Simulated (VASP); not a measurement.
# BePd (R-3m) in VASP: further runs

BePd is run at these levels: PBEsol; tasks: single point.

All numbers are computed with VASP 6.6.1; they aren't measurements. Logs are shortened: lines on timing, memory, paths and dates and some standing lists are left out, and cuts for length are marked.

## 1. The cell of the first run

It takes space group R-3m (No. 166, trigonal). The conventional cell has a = 5.012 Å, b = 5.012 Å, c = 3.069 Å, α = 90.00°, β = 90.00°, γ = 120.00°. Be (site symmetry -3m) has 2 Pd at 1.53 Å within 2.0 Å. Pd (site symmetry -3m) has 2 Be at 1.53 Å within 2.0 Å.

## 2. Single point, PBEsol

Input file INCAR:

```
SYSTEM = BePd
PREC = Accurate
ENCUT = 520
EDIFF = 1E-6
ISMEAR = 0
SIGMA = 0.15
LREAL = .False.
LASPH = .True.
NELM = 100
ALGO = Fast
ISIF = 2
LWAVE = .False.
LCHARG = .False.
GGA = PS
NBANDS = 13
```

Input file KPOINTS:

```
Automatic mesh
0
Gamma
  18 18 18
  0 0 0
```

Input file POSCAR:

```
BePd
1.0
    2.9534649278     -0.5906929856     -0.5906929856
   -0.5906929856      2.9534649278     -0.5906929856
   -0.5906929856     -0.5906929856      2.9534649278
Be Pd
1 1
Direct
    0.0000000000      0.0000000000      0.0000000000
    0.5000000000      0.5000000000      0.5000000000
```

Potentials or basis: VASP PAW PBE potentials, release 64 (Be, Pd).

Command:

```
> cat potpaw_PBE.64/Be/POTCAR potpaw_PBE.64/Pd/POTCAR > POTCAR
> mpirun -np 1 vasp_std > vasp.out
```

OUTCAR:

```text
SYSTEM = BePd
   PREC = Accurate
   ENCUT = 520
   EDIFF = 1E-6
   ISMEAR = 0
   LREAL = .False.
   LASPH = .True.
   NELM = 100
   ISIF = 2
   GGA = PS

 ion  position               nearest neighbor table
   1  0.000  0.000  0.000-   2 1.53   2 1.53
   2  0.500  0.500  0.500-   1 1.53   1 1.53

  LATTYP: Found a body centered cubic cell.
 ALAT       =     3.5441579134

  Lattice vectors:

 A1 = (   2.9534649278,  -0.5906929856,  -0.5906929856)
 A2 = (  -0.5906929856,   2.9534649278,  -0.5906929856)
 A3 = (  -0.5906929856,  -0.5906929856,   2.9534649278)

Analysis of symmetry for initial positions (statically):
=====================================================================
 Subroutine PRICEL returns:
 Original cell was already a primitive cell.

 Routine SETGRP: Setting up the symmetry group for a
 body centered cubic supercell.

 Subroutine GETGRP returns: Found 12 space group operations
 (whereof 12 operations were pure point group operations)
 out of a pool of 48 trial point group operations.

The static configuration has the point symmetry D_3d.

Analysis of symmetry for dynamics (positions and initial velocities):
=====================================================================
 Subroutine PRICEL returns:
 Original cell was already a primitive cell.

 Routine SETGRP: Setting up the symmetry group for a
 body centered cubic supercell.

 Subroutine GETGRP returns: Found 12 space group operations
 (whereof 12 operations were pure point group operations)
 out of a pool of 48 trial point group operations.

The dynamic configuration has the point symmetry D_3d.

 Subroutine INISYM returns: Found 12 space group operations
 (whereof 12 operations are pure point group operations),
 and found     1 'primitive' translations

----------------------------------------------------------------------------------------

                                     Primitive cell

  volume of cell :      22.2592

  direct lattice vectors                    reciprocal lattice vectors
     2.953464928 -0.590692986 -0.590692986     0.376205961  0.094051490  0.094051490
    -0.590692986  2.953464928 -0.590692986     0.094051490  0.376205961  0.094051490
    -0.590692986 -0.590692986  2.953464928     0.094051490  0.094051490  0.376205961

  length of vectors
     3.069330788  3.069330788  3.069330788     0.399026679  0.399026679  0.399026679

  position of ions in fractional coordinates (direct lattice)
     0.000000000  0.000000000  0.000000000
     0.500000000  0.500000000  0.500000000

  ion indices of the primitive-cell ions
   primitive index   ion index
                 1           1
                 2           2

[... 85 lines left out ...]
   EFERMI =   0.00;   METHOD = LEGACY
   ISMEAR =     0;   SIGMA  =   0.15  broadening in eV -4-tet -1-fermi 0-gaus
   EFERMI_NEDOS =   21; number of points for ismear=-14 and -15
   IALGO  =     68    algorithm
   IMIX   =      4    mixing-type and parameters
     AMIX     =   0.40;   BMIX     =  1.00
     AMIX_MAG =   1.60;   BMIX_MAG =  1.00
  volume/ion in A,a.u.               =      11.13        75.11
  Fermi-wavevector in a.u.,A,eV,Ry     =   1.332393  2.517857 24.154012  1.775270
  Thomas-Fermi vector in A             =   2.461331
   LORBIT       =      0    0 simple, 1 ext, 2 COOP (PROOUT), +10 PAW based schemes
   GGA     = PS    functional components
   LHFCALC =     F    Hartree Fock is set to
   AEXX    =    0.0000 exact exchange contribution
   IVDW    =     0    specifies the selected vdW correction
   LEPSILON=     F    determine dielectric tensor
   LRPA    =     F    only Hartree local field effects (RPA)
 non-spin polarized calculation
 RMM-DIIS sequential band-by-band and
 Gauss-broadening in eV      SIGMA  =   0.15
  energy-cutoff  :      520.00
  volume of cell :       22.26
 maximum number of plane-waves:       610
   NGX = 11   NGY = 11   NGZ = 11

 number of electron      12.0000002 magnetization

 Free energy of the ion-electron system (eV)
  ---------------------------------------------------
  ext. energy  EPLUGINS =         0.00000000
  ---------------------------------------------------
  free energy    TOTEN  =        -2.69864957 eV

  energy without entropy =       -2.69504121  energy(sigma->0) =       -2.69684539

 E-fermi :  10.2768     XC(G=0): -12.2207

 val. band max:       10.2630755425   @ k =  -0.3889  -0.2778   0.0000
 cond. band min:      10.2799000342   @ k =   0.0556  -0.0556   0.4444
 fundamental gap:      0.0168244917
 Fermi energy:        10.2768283263

 k-point     1 :       0.0000    0.0000    0.0000
  band No.  band energies     occupation
      1       0.6144      2.00000
      2       3.5596      2.00000
      3       4.2286      2.00000
      4       4.2286      2.00000
      5       5.8984      2.00000
      6       5.8984      2.00000
      7      14.7653      0.00000
      8      14.7653      0.00000
      9      18.4593      0.00000
     10      23.6867      0.00000
     11      26.8131      0.00000
     12      26.8252      0.00000
     13      26.9552      0.00000
[... 354 lines left out ...]
  band No.  band energies     occupation
      1       1.0682      2.00000
      2       3.4158      2.00000
      3       4.2281      2.00000
      4       4.3553      2.00000
      5       5.6600      2.00000
      6       6.0348      2.00000
      7      14.6981      0.00000
      8      14.8143      0.00000
      9      17.9713      0.00000
     10      22.4483      0.00000
     11      24.9026      0.00000
     12      25.8563      0.00000
     13      28.1706      0.00000

 [... further k-points ...]

------------------------ aborting loop because EDIFF is reached ----------------------------------------

  FORCE on cell =-STRESS in cart. coord.  units (eV):
  Direction    XX          YY          ZZ          XY          YZ          ZX
  --------------------------------------------------------------------------------------
  -------------------------------------------------------------------------------------
  Total       14.2131812     14.2131812     14.2131812     16.7312085     16.7312085     16.7312085
  in kB     1023.0401542   1023.0401542   1023.0401542   1204.2833936   1204.2833936   1204.2833936
  external PRESSURE =    1023.0401542 kB  Pullay stress =       0.0000000 kB

 VOLUME and BASIS-vectors are now :
 -----------------------------------------------------------------------------
  energy-cutoff  :      520.00
  volume of cell :       22.26
      direct lattice vectors                 reciprocal lattice vectors
     2.953464928 -0.590692986 -0.590692986     0.376205961  0.094051490  0.094051490
    -0.590692986  2.953464928 -0.590692986     0.094051490  0.376205961  0.094051490
    -0.590692986 -0.590692986  2.953464928     0.094051490  0.094051490  0.376205961

 POSITION                                       TOTAL-FORCE (eV/Angst)
 -----------------------------------------------------------------------------------
      0.00000      0.00000      0.00000        -0.000000      0.000000      0.000000
      0.88604      0.88604      0.88604         0.000000     -0.000000      0.000000
 -----------------------------------------------------------------------------------
    total drift:                                0.000000     -0.000000     -0.000000

  FREE ENERGIE OF THE ION-ELECTRON SYSTEM (eV)
  ---------------------------------------------------
  free  energy   TOTEN  =        -2.6986495711 eV

  energy  without entropy=       -2.6950412097  energy(sigma->0) =       -2.69684539
```

stdout:

```text
POSCAR found type information on POSCAR BePd
 POSCAR found :  2 types and       2 ions
 scaLAPACK will be used
 -----------------------------------------------------------------------------
|                                                                             |
|                                                                             |
|     You enforced a specific xc type in the INCAR file but a different       |
|     I HOPE YOU KNOW WHAT YOU ARE DOING!                                     |
|                                                                             |
 -----------------------------------------------------------------------------

 LDA part: xc-table for (Slater+PW92), standard interpolation
 POSCAR, INCAR and KPOINTS ok, starting setup
 FFT: planning ... GRIDC
 FFT: planning ... GRID_SOFT
 FFT: planning ... GRID
 WAVECAR not read
 entering main loop
```

Run time: 2 min. Hardware: 1 thread of Intel Xeon 8259CL, shared host; peak memory 0.29 GiB.

What came out:

| Item | Value |
| --- | --- |
| Free energy | -2.6986 eV |
| Pressure | 102.3 GPa |
| Band gap on the k mesh | zero (bands 6 and 7 overlap by 3.72 eV) |

Caveat: atoms lie so close that the PAW spheres overlap strongly, which falsifies energies and pressures; the cell stands under pressure; the PAW data sets were made with another functional, which shifts forces and pressure a little.

(Continued in part 2 of 2.)
